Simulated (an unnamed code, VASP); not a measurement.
# Cross-check of AlAs between VASP and the unnamed code, part 2 of 2

Aim: how closely do two programs agree when they are given the same cell, functional and k mesh? The cell is taken from a series of runs on this material, whose earlier steps may have relaxed, scaled, displaced or heated it; both programs get it as it stands.

VASP 6.6.1 and the unnamed code.

So far: The structure; the unnamed code: zone-centre phonons, LDA.

## 3. VASP: zone-centre phonons, LDA

Level of this step: LDA; plane waves and PAW (Al, As) (VASP).

The same cell, functional (in two slightly different forms) and mesh now go to VASP, with its own data sets.

Lines of VASP's logs that name or quote its potential files are left out.

File INCAR:

```
SYSTEM = AlAs
PREC = Accurate
ENCUT = 500
EDIFF = 1E-08
NELM = 120
ISMEAR = 0
SIGMA = 0.01
LREAL = .FALSE.
ALGO = Normal
GGA = CA
NBANDS = 10
LORBIT = 11
LWAVE = .FALSE.
LCHARG = .FALSE.
ISIF = 2
IBRION = 8
LEPSILON = .TRUE.
LASPH = .TRUE.
GGA_COMPAT = .FALSE.
EFERMI = MIDGAP
KPAR = 2
```

File POSCAR:

```
AlAs
1.0
   -0.1126629294      2.8143512526      2.8143512526
    2.8143512526     -0.1126629294      2.8143512526
    2.8143512526      2.8143512526     -0.1126629294
Al As
1 1
Direct
    0.0028278584      0.0028278584      0.0028278584
    0.7471721416      0.7471721416      0.7471721416
```

File KPOINTS:

```
Automatic mesh
0
Gamma
12 12 12
0 0 0
```

Potentials, in the order of the species: Al and As (LDA family, release 64).

On the command line:

```console
mpirun -np 2 vasp_std
```

Numbers of over 12 decimals in the logs are rounded to 6 here.

The program printed:

```text
[banner, memory and clock lines left out]
running    2 mpi-ranks, on    1 nodes
 distrk:  each k-point on    1 cores,    2 groups
 distr:  one band on    1 cores,    1 groups

 POSCAR found type information on POSCAR AlAs
 POSCAR found :  2 types and       2 ions
 LDA part: xc-table for (Slater(with rela. corr.)+CA(PZ))
 , standard interpolation
 POSCAR, INCAR and KPOINTS ok, starting setup
 FFT: planning ... GRIDC
 FFT: planning ... GRID_SOFT
 FFT: planning ... GRID
 WAVECAR not read
 entering main loop
       N       E                     dE             d eps       ncg     rms          rms(c)
DAV:   1     0.121890191301E+02    0.12189E+02   -0.29563E+03  3796   0.578E+02
DAV:   2    -0.984126494641E+01   -0.22030E+02   -0.21054E+02  4866   0.872E+01
DAV:   3    -0.107556135778E+02   -0.91435E+00   -0.91285E+00  4736   0.188E+01
DAV:   4    -0.107620846228E+02   -0.64710E-02   -0.64706E-02  4534   0.185E+00
DAV:   5    -0.107621608599E+02   -0.76237E-04   -0.76236E-04  4498   0.191E-01    0.324E+00
DAV:   6    -0.105090966453E+02    0.25306E+00   -0.45322E-01  4092   0.254E+00    0.181E+00
DAV:   7    -0.104565064666E+02    0.52590E-01   -0.18372E-01  4558   0.173E+00    0.652E-01
DAV:   8    -0.104527202331E+02    0.37862E-02   -0.14160E-02  4074   0.573E-01    0.959E-02
DAV:   9    -0.104526602703E+02    0.59963E-04   -0.96317E-04  4240   0.162E-01    0.458E-02
DAV:  10    -0.104526730588E+02   -0.12789E-04   -0.47363E-05  4196   0.387E-02    0.107E-02
DAV:  11    -0.104526747237E+02   -0.16649E-05   -0.50213E-06  4556   0.129E-02    0.638E-03
DAV:  12    -0.104526743264E+02    0.39728E-06   -0.13392E-06  4160   0.503E-03    0.759E-04
DAV:  13    -0.104526743343E+02   -0.79077E-08   -0.99688E-08  4574   0.183E-03
   1 F= -.10452674E+02 E0= -.10452674E+02  d E =0.000000E+00
 Linear response reoptimize wavefunctions to high precision
DAV:   1    -0.104526743362E+02   -0.18338E-08   -0.36280E-09  4210   0.333E-04
DAV:   2    -0.104526743362E+02   -0.32287E-10   -0.12890E-10  2186   0.763E-05
 Linear response G [H, r] |phi>, progress :
  Direction:   1
       N       E                     dE             d eps       ncg     rms
RMM:   1    -0.415714271100E+02   -0.41571E+02    0.48689E+01  9744   0.438E+01
RMM:   2    -0.331932401453E+02    0.83782E+01   -0.35182E+00  6259   0.112E+01
RMM:   3    -0.332006587838E+02   -0.74186E-02   -0.69526E-02  6357   0.157E+00
RMM:   4    -0.332009970062E+02   -0.33822E-03   -0.11230E-03  6730   0.247E-01
RMM:   5    -0.332010325897E+02   -0.35583E-04   -0.42614E-05  6670   0.435E-02
RMM:   6    -0.332010338514E+02   -0.12617E-05   -0.43682E-06  6901   0.879E-03
RMM:   7    -0.332010339459E+02   -0.94540E-07   -0.14122E-06  6846   0.197E-03
RMM:   8    -0.332010339474E+02   -0.14757E-08    0.62967E-06  6964   0.619E-04
RMM:   9    -0.332010338911E+02    0.56291E-07    0.22677E-06  5883   0.332E-04
RMM:  10    -0.332010338781E+02    0.13068E-07   -0.71049E-06  4527   0.279E-04
RMM:  11    -0.332010338805E+02   -0.24084E-08   -0.14959E-06  3809   0.275E-04
RMM:  12    -0.332010338779E+02    0.25116E-08   -0.35955E-07  3304   0.274E-04
RMM:  13    -0.332010339129E+02   -0.34985E-07   -0.12026E-06  2785   0.273E-04
 Linear response G [H, r] |phi>, progress :
  Direction:   2
       N       E                     dE             d eps       ncg     rms
RMM:   1    -0.473795229466E+02   -0.47380E+02   -0.24357E+01  9838   0.435E+01
RMM:   2    -0.379160259354E+02    0.94635E+01   -0.28593E+00  6241   0.112E+01
RMM:   3    -0.379777225557E+02   -0.61697E-01   -0.11780E-01  6412   0.153E+00
RMM:   4    -0.379700717096E+02    0.76508E-02    0.19212E-02  6818   0.241E-01
RMM:   5    -0.379721660351E+02   -0.20943E-02   -0.42348E-04  6731   0.429E-02
RMM:   6    -0.379721441434E+02    0.21892E-04   -0.15810E-04  6980   0.856E-03
RMM:   7    -0.379721645358E+02   -0.20392E-04   -0.36142E-04  6936   0.190E-03
RMM:   8    -0.379721657512E+02   -0.12155E-05   -0.37576E-04  7116   0.574E-04
RMM:   9    -0.379721742933E+02   -0.85421E-05   -0.42063E-04  5894   0.298E-04
RMM:  10    -0.379721951307E+02   -0.20837E-04   -0.53679E-04  4510   0.249E-04
RMM:  11    -0.379721864561E+02    0.86746E-05   -0.50318E-04  3918   0.245E-04
RMM:  12    -0.379721966778E+02   -0.10222E-04   -0.58620E-04  3382   0.244E-04
RMM:  13    -0.379721199709E+02    0.76707E-04    0.16422E-04  2785   0.244E-04
 Linear response G [H, r] |phi>, progress :
  Direction:   3
       N       E                     dE             d eps       ncg     rms
RMM:   1    -0.287153848028E+02   -0.28715E+02    0.16328E+02  9643   0.426E+01
RMM:   2    -0.253359127754E+02    0.33795E+01   -0.27895E+00  6256   0.105E+01
RMM:   3    -0.253843883775E+02   -0.48476E-01   -0.12584E-01  6332   0.152E+00
RMM:   4    -0.253773381312E+02    0.70502E-02    0.19111E-02  6721   0.240E-01
RMM:   5    -0.253794260201E+02   -0.20879E-02   -0.30138E-04  6727   0.422E-02
RMM:   6    -0.253794141218E+02    0.11898E-04   -0.13013E-04  7015   0.865E-03
RMM:   7    -0.253794324837E+02   -0.18362E-04   -0.31031E-04  6958   0.189E-03
RMM:   8    -0.253794351061E+02   -0.26224E-05   -0.33229E-04  7037   0.548E-04
RMM:   9    -0.253794451490E+02   -0.10043E-04   -0.45592E-04  5959   0.250E-04
RMM:  10    -0.253794694896E+02   -0.24341E-04   -0.71258E-04  4957   0.195E-04
RMM:  11    -0.253794453179E+02    0.24172E-04   -0.42952E-04  4063   0.188E-04
[...]
dielectric tensor                  component  3 :     0.394    -3.387     7.600
 Linear response to external field, progress :
  Direction:   1
       N       E                     dE             d eps       ncg     rms          rms(c)
RMM:   1    -0.124340866258E+01   -0.12434E+01   -0.55628E+00 22067   0.332E+00
RMM:   2    -0.128811930831E+01   -0.44711E-01   -0.15150E-02 15721   0.621E-01    0.155E+00
RMM:   3    -0.122963231836E+01    0.58487E-01   -0.38945E-02 15717   0.850E-01    0.855E-01
RMM:   4    -0.126505459310E+01   -0.35422E-01   -0.40146E-02 15765   0.906E-01    0.148E-01
RMM:   5    -0.127808791523E+01   -0.13033E-01   -0.11636E-03 16040   0.202E-01    0.209E-02
RMM:   6    -0.127897759956E+01   -0.88968E-03   -0.35387E-05 16478   0.339E-02    0.119E-02
RMM:   7    -0.127933038635E+01   -0.35279E-03   -0.30229E-06 16264   0.984E-03    0.178E-03
RMM:   8    -0.127937440043E+01   -0.44014E-04   -0.31809E-07 16972   0.258E-03    0.387E-04
RMM:   9    -0.127937707761E+01   -0.26772E-05   -0.14561E-07 17134   0.398E-04    0.193E-04
RMM:  10    -0.127937746695E+01   -0.38935E-06   -0.10388E-07 15324   0.167E-04    0.216E-05
RMM:  11    -0.127937748084E+01   -0.13888E-07   -0.81092E-07 10581   0.487E-05    0.678E-06
 change of polarisation eV/A/(eV/A) component  1 :     2.375     0.440    -0.522
 dielectric tensor                  component  1 :    10.094     1.685    -2.001
 Linear response to external field, progress :
  Direction:   2
       N       E                     dE             d eps       ncg     rms          rms(c)
RMM:   1    -0.124328906228E+01   -0.12433E+01   -0.55616E+00 22073   0.332E+00
RMM:   2    -0.128811718571E+01   -0.44828E-01   -0.15211E-02 15724   0.621E-01    0.155E+00
RMM:   3    -0.122962891795E+01    0.58488E-01   -0.38980E-02 15720   0.850E-01    0.855E-01
RMM:   4    -0.126505223260E+01   -0.35423E-01   -0.40170E-02 15767   0.906E-01    0.148E-01
RMM:   5    -0.127808485153E+01   -0.13033E-01   -0.11640E-03 16035   0.202E-01    0.209E-02
RMM:   6    -0.127897717363E+01   -0.89232E-03   -0.35458E-05 16477   0.339E-02    0.119E-02
RMM:   7    -0.127932986650E+01   -0.35269E-03   -0.30163E-06 16268   0.984E-03    0.180E-03
RMM:   8    -0.127937432156E+01   -0.44455E-04   -0.28404E-07 16965   0.260E-03    0.387E-04
RMM:   9    -0.127937699183E+01   -0.26703E-05   -0.13495E-07 17121   0.399E-04    0.192E-04
RMM:  10    -0.127937737945E+01   -0.38762E-06    0.19773E-07 15359   0.166E-04    0.217E-05
RMM:  11    -0.127937739151E+01   -0.12061E-07    0.10110E-06 10608   0.478E-05    0.681E-06
 change of polarisation eV/A/(eV/A) component  2 :     0.248     2.375    -0.330
 dielectric tensor                  component  2 :     0.948    10.094    -1.265
 Linear response to external field, progress :
  Direction:   3
       N       E                     dE             d eps       ncg     rms          rms(c)
RMM:   1    -0.124439923297E+01   -0.12444E+01   -0.55727E+00 22042   0.332E+00
RMM:   2    -0.128811553864E+01   -0.43716E-01   -0.15162E-02 15714   0.620E-01    0.155E+00
RMM:   3    -0.122963131580E+01    0.58484E-01   -0.38970E-02 15717   0.850E-01    0.855E-01
RMM:   4    -0.126505522251E+01   -0.35424E-01   -0.40167E-02 15763   0.906E-01    0.148E-01
RMM:   5    -0.127808906201E+01   -0.13034E-01   -0.11629E-03 16038   0.202E-01    0.209E-02
RMM:   6    -0.127897858669E+01   -0.88952E-03   -0.35465E-05 16475   0.339E-02    0.119E-02
RMM:   7    -0.127933132980E+01   -0.35274E-03   -0.29790E-06 16273   0.984E-03    0.178E-03
RMM:   8    -0.127937539942E+01   -0.44070E-04   -0.27895E-07 16971   0.258E-03    0.387E-04
RMM:   9    -0.127937806081E+01   -0.26614E-05    0.58666E-08 17117   0.398E-04    0.193E-04
RMM:  10    -0.127937845172E+01   -0.39091E-06   -0.33735E-07 15326   0.166E-04    0.216E-05
RMM:  11    -0.127937846381E+01   -0.12089E-07   -0.10740E-06 10624   0.476E-05    0.679E-06
 change of polarisation eV/A/(eV/A) component  3 :     0.440    -0.523     2.375
 dielectric tensor                  component  3 :     1.686    -2.002    10.094
 Linear response DOF=           2
 Linear response progress:
  Degree of freedom:   1/  2
       N       E                     dE             d eps       ncg     rms          rms(c)
RMM:   1    -0.692351203517E-02   -0.69235E-02    0.13392E-03 22727   0.531E-01
RMM:   2    -0.585180304494E-02    0.10717E-02   -0.45950E-04 14769   0.135E-01    0.472E-02
RMM:   3    -0.578426119790E-02    0.67542E-04   -0.11928E-05 15877   0.242E-02    0.288E-02
RMM:   4    -0.573107655037E-02    0.53185E-04   -0.11682E-06 15585   0.190E-02    0.210E-03
RMM:   5    -0.572534005794E-02    0.57365E-05   -0.46345E-07 16397   0.270E-03    0.760E-04
RMM:   6    -0.572276526393E-02    0.25748E-05   -0.17459E-07 16290   0.808E-04    0.277E-04
RMM:   7    -0.572218495506E-02    0.58031E-06    0.60121E-08 16445   0.228E-04    0.710E-05
RMM:   8    -0.572217545247E-02    0.95026E-08    0.59204E-09 16565   0.568E-05    0.138E-05
 first order change of Fermi-energy   0.57936E+00
 force on displaced ion       1 direction 1 :  -8.220  -0.335  -0.335
 Born effective charge ion    1 direction 1 :   2.176  -0.078  -0.078
 Linear response progress:
  Degree of freedom:   2/  2
       N       E                     dE             d eps       ncg     rms          rms(c)
RMM:   1    -0.458494971207E-01   -0.45849E-01    0.86455E-02 22144   0.118E+00
RMM:   2    -0.459943336004E-01   -0.14484E-03   -0.85098E-04 15250   0.198E-01    0.842E-02
RMM:   3    -0.461212260172E-01   -0.12689E-03   -0.60182E-05 15812   0.426E-02    0.476E-02
RMM:   4    -0.464515053572E-01   -0.33028E-03   -0.49858E-05 15557   0.369E-02    0.590E-03
RMM:   5    -0.464454072313E-01    0.60981E-05    0.44429E-07 16290   0.712E-03    0.206E-03
RMM:   6    -0.464394638398E-01    0.59434E-05   -0.10804E-08 16731   0.109E-03    0.105E-03
RMM:   7    -0.464373505894E-01    0.21133E-05   -0.52117E-08 16553   0.348E-04    0.187E-04
RMM:   8    -0.464371855979E-01    0.16499E-06   -0.75309E-09 16841   0.106E-04    0.240E-05
RMM:   9    -0.464370972972E-01    0.88301E-07   -0.14035E-08 17099   0.277E-05    0.133E-05
RMM:  10    -0.464371387044E-01   -0.41407E-07   -0.20046E-08 17235   0.152E-05    0.159E-06
RMM:  11    -0.464371381423E-01    0.56203E-09   -0.80169E-09 14479   0.855E-06    0.106E-06
 first order change of Fermi-energy  -0.57905E+00
 force on displaced ion       2 direction 1 :  -8.223  -0.336  -0.336
 Born effective charge ion    2 direction 1 :  -2.185   0.077   0.077
 Born effective charges drift removed
 Linear response finished
```

From OUTCAR (step 3):

```text
ion  position               nearest neighbor table
   1  0.003  0.003  0.003-   2 2.44   2 2.50   2 2.50   2 2.50
   2  0.747  0.747  0.747-   1 2.44   1 2.50   1 2.50   1 2.50

  LATTYP: Found a trigonal (rhomboedric) cell.
 ALAT       =     3.9816879438
 COS(alpha) =     0.4596001583

 Subroutine GETGRP returns: Found  6 space group operations
 (whereof  6 operations were pure point group operations)

The static configuration has the point symmetry C_3v.

 Found    189 irreducible k-points:

   k-points           NKPTS =    189   k-points in BZ     NKDIM =    189   number of bands    NBANDS=     10

   dimension x,y,z NGX =    30 NGY =   30 NGZ =   30
   dimension x,y,z NGXF=    60 NGYF=   60 NGZF=   60

   ENCUT  =  500.0 eV  36.75 Ry    6.06 a.u.   7.26  7.26  7.26*2*pi/ulx,y,z

   NELECT =       8.0000    total number of electrons

 k-points in reciprocal lattice and weights: Automatic mesh
   0.00000000  0.00000000  0.00000000       0.001
   0.08333333  0.00000000  0.00000000       0.003
   0.16666667  0.00000000  0.00000000       0.003
   0.25000000  0.00000000  0.00000000       0.003
   0.33333333  0.00000000  0.00000000       0.003
   0.41666667  0.00000000  0.00000000       0.003
   0.50000000  0.00000000  0.00000000       0.002
   0.08333333  0.08333333  0.00000000       0.003
   0.16666667  0.08333333 -0.00000000       0.007
[...]
-0.41666667  0.50000000  0.41666667       0.003
   0.50000000  0.50000000  0.50000000       0.001

 average (electrostatic) potential at core
       1 -74.7938       2 -53.3640

  Total       -1.0568498     -1.0568498     -1.0568498      0.5744138      0.5744138      0.5744138
  in kB      -35.8300010    -35.8300010    -35.8300010     19.4741474     19.4741474     19.4741474
  external PRESSURE =     -35.8300010 kB  Pullay stress =       0.0000000 kB

  energy-cutoff  :      500.00
  volume of cell :       47.26
      direct lattice vectors                 reciprocal lattice vectors
    -0.112662929  2.814351253  2.814351253    -0.167333558  0.174311524  0.174311524
     2.814351253 -0.112662929  2.814351253     0.174311524 -0.167333558  0.174311524
     2.814351253  2.814351253 -0.112662929     0.174311524  0.174311524 -0.167333558

 POSITION                                       TOTAL-FORCE (eV/Angst)
 -----------------------------------------------------------------------------------
      0.01560      0.01560      0.01560         0.005303      0.005303      0.005303
      4.12143      4.12143      4.12143        -0.005303     -0.005303     -0.005303
 -----------------------------------------------------------------------------------
    total drift:                               -0.000003     -0.000003     -0.000003

 MACROSCOPIC STATIC DIELECTRIC TENSOR (including local field effects in DFT)
 ------------------------------------------------------
          10.093533    -0.158075    -0.158075
          -0.158075    10.093533    -0.158075
          -0.158075    -0.158075    10.093533
 ------------------------------------------------------

 PIEZOELECTRIC TENSOR (including local field effects)  for field in x, y, z        (C/m^2)
          XX          YY          ZZ          XY          YZ          ZX
  --------------------------------------------------------------------------------
  x     0.04676    -0.05984    -0.05984    -0.01643     0.68257    -0.01643
  y    -0.05984     0.04676    -0.05984    -0.01643    -0.01643     0.68257
  z    -0.05984    -0.05984     0.04676     0.68257    -0.01643    -0.01643

 BORN EFFECTIVE CHARGES (including local field effects) (in |e|, cummulative output)
 ---------------------------------------------------------------------------------
 ion    1
    1     2.18058    -0.07733    -0.07733
    2    -0.07733     2.18058    -0.07733
    3    -0.07733    -0.07733     2.18058
 ion    2
    1    -2.18058     0.07733     0.07733
    2     0.07733    -2.18058     0.07733
    3     0.07733     0.07733    -2.18058

 Eigenvectors and eigenvalues of the dynamical matrix
 ----------------------------------------------------

   1 f  =   10.466543 THz    65.763227 2PiTHz  349.126285 cm-1    43.286123 meV
             X         Y         Z           dx          dy          dz
      0.015599  0.015599  0.015599    -0.495017   -0.495017   -0.495017
      4.121431  4.121431  4.121431     0.297139    0.297139    0.297139

   2 f  =    9.856236 THz    61.928559 2PiTHz  328.768652 cm-1    40.762099 meV
             X         Y         Z           dx          dy          dz
      0.015599  0.015599  0.015599     0.077154    0.564018   -0.641172
      4.121431  4.121431  4.121431    -0.046307   -0.338518    0.384825

   3 f  =    9.856236 THz    61.928559 2PiTHz  328.768652 cm-1    40.762099 meV
             X         Y         Z           dx          dy          dz
      0.015599  0.015599  0.015599     0.695817   -0.414726   -0.281091
      4.121431  4.121431  4.121431    -0.417623    0.248915    0.168708

   4 f/i=    0.000649 THz     0.004077 2PiTHz    0.021646 cm-1     0.002684 meV
             X         Y         Z           dx          dy          dz
      0.015599  0.015599  0.015599    -0.419746    0.193302    0.226444
      4.121431  4.121431  4.121431    -0.699355    0.322068    0.377287

   5 f/i=    0.000649 THz     0.004077 2PiTHz    0.021646 cm-1     0.002684 meV
             X         Y         Z           dx          dy          dz
      0.015599  0.015599  0.015599     0.019134   -0.373078    0.353944
      4.121431  4.121431  4.121431     0.031880   -0.621599    0.589719

   6 f/i=    0.001216 THz     0.007642 2PiTHz    0.040569 cm-1     0.005030 meV
             X         Y         Z           dx          dy          dz
      0.015599  0.015599  0.015599     0.297139    0.297139    0.297139
      4.121431  4.121431  4.121431     0.495017    0.495017    0.495017

 MACROSCOPIC STATIC DIELECTRIC TENSOR IONIC CONTRIBUTION
 ------------------------------------------------------
           2.239431    -0.236102    -0.236102
          -0.236102     2.239431    -0.236102
          -0.236102    -0.236102     2.239431
 ------------------------------------------------------

 ELASTIC MODULI CONTR FROM IONIC RELAXATION (kBar)
 Direction    XX          YY          ZZ          XY          YZ          ZX
 --------------------------------------------------------------------------------
 XX          -8.6888     -7.7546     -7.7546    -20.8751    -31.2627    -21.5251
 YY          -7.7546     -8.6888     -7.7546    -21.5251    -20.8751    -31.2627
 ZZ          -7.7546     -7.7546     -8.6888    -31.2627    -21.5251    -20.8751
 XY         -20.8751    -21.5251    -31.2627   -147.2314    -38.5055    -38.5055
 YZ         -31.2627    -20.8751    -21.5251    -38.5055   -147.2314    -38.5055
 ZX         -21.5251    -31.2627    -20.8751    -38.5055    -38.5055   -147.2314
 --------------------------------------------------------------------------------

 PIEZOELECTRIC TENSOR IONIC CONTR  for field in x, y, z        (C/m^2)
          XX          YY          ZZ          XY          YZ          ZX
  --------------------------------------------------------------------------------
  x    -0.09503    -0.04978    -0.04978    -0.01924    -0.52239    -0.05072
  y    -0.04978    -0.09503    -0.04978    -0.05072    -0.01924    -0.52239
  z    -0.04978    -0.04978    -0.09503    -0.52239    -0.05072    -0.01924
```

## 4. Side by side

Known differences besides the potentials themselves: the two LDA forms differ slightly; fixed occupations in the unnamed code, narrow Gaussian smearing in VASP; VASP's response is taken on the typed mesh, the unnamed code refines its own for the field response alone; the data sets hold 18 valence electrons in the unnamed code (on its PAW soft_1 files) and 8 in VASP; the cutoff is 420 eV in the unnamed code and 500 eV in VASP; VASP's log shows a relativistic correction to its local exchange, the unnamed code's none. Total energies have different zeros and are not compared.

The two programs side by side:

```tsv
quantity	unnamed code	VASP	difference
ε∞ xx	10.00	10.09	-0.93 %
ε∞ yy	10.00	10.09	-0.93 %
ε∞ zz	10.00	10.09	-0.93 %
Born charge of Al1 (mean of the diagonal) (e)	2.20	2.18	+0.02
Born charge of As2 (mean of the diagonal) (e)	-2.20	-2.18	-0.02
optical mode 1 to 2 (cm⁻¹)	326.5	328.8	-0.69 %
optical mode 3 (cm⁻¹)	346.7	349.1	-0.68 %
```

Modes are paired by rising frequency, not by their patterns, so a pair may set unlike modes beside each other; they are those without the splitting of longitudinal modes.

## 5. Results

```
r.m.s. difference of the optical zone-centre modes, each program's sorted by frequency (zone-centre phonons, LDA) : 2.3 cm⁻¹
difference in ε∞ xx (zone-centre phonons, LDA)                                                                    : -0.9 %
```

In words: The r.m.s. difference of the optical zone-centre modes, each program's sorted by frequency is 2.3 cm⁻¹ (zone-centre phonons, LDA). The data sets hold unlike numbers of valence electrons (18 in the unnamed code and 8 in VASP), so part of the differences may come from the potentials. Among the rows given in per cent, the largest difference of the zone-centre phonons, LDA pair is in ε∞ xx, -0.9 %. How closely two codes agree says nothing of how well the functional describes the real material.

[Lines on the potential files, build, host, timing and source positions are cut from VASP's logs without a mark.]

[Logs are printed without paths, hosts, clocks, repeated set-up lines and the standing remarks that a program may print on its own settings, such as how far it seeks lower states.]

[Hosts, paths, dates, database ids (printed as entryN), source tags and the programs' standing remarks are cut or masked in the printed files.]

[VASP runs that did not converge can be left out without a line of their own.]
